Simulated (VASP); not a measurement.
The system is LiPb.

```
Li Pb
1.0
     3.52626    0.00000    0.00000
     0.00000    3.52626    0.00000
     0.00000    0.00000    3.52626
Li Pb
1 1
Direct
  0.00000 0.00000 0.00000
  0.50000 0.50000 0.50000
```

The cell comes from a database or a generator and needn't be the stable form of this composition.

```yaml
Program: VASP 6.6.1
Task: relaxation of cell and atoms
Functional: PBE
Potentials_or_basis: VASP PAW PBE potentials, release 64 (Li_sv, Pb_d)
Cutoff: 600 eV
k_mesh: 16 × 16 × 16
Occupations: gaussian, width 0.1 eV
Spin: no spin polarisation
```

At the start: pressure 1.2 GPa; volume 21.92 Å³/atom.

Problem. Where does the relaxation end?

Solution. Over 3 steps the energy falls by 3.1 meV/atom and the volume is 22.70 Å³/atom (+3.5 %); space group Pm-3m (No. 221, to 0.05 Å).

Step by step:
```csv
step,energy change (eV),largest force (eV/Å),pressure (GPa),volume (Å³)
1,0.0000,0.0000,1.23,43.85
2,-0.0056,0.0000,0.40,44.93
3,-0.0063,0.0000,0.05,45.40
```

Final structure:
```xyz
2
Lattice="3.5674 0.0000 0.0000 0.0000 3.5674 0.0000 0.0000 0.0000 3.5674" Properties=species:S:1:pos:R:3 pbc="T T T"
Li    0.0000    0.0000    0.0000
Pb    1.7837    1.7837    1.7837
```

Caveat: the cutoff is under 1.25 times the usual one of these potentials, so pressure, stress and relaxed cells hold a basis-set (Pulay) error.

The PBE cell relaxation behind this (2 atoms in its input) needed 2.9 min of wall time on one MPI rank of Intel Xeon Platinum 8559C (Emerald Rapids). Command: `mpirun -np 1 vasp_std > vasp.out`. The host was shared, so the time is rough.
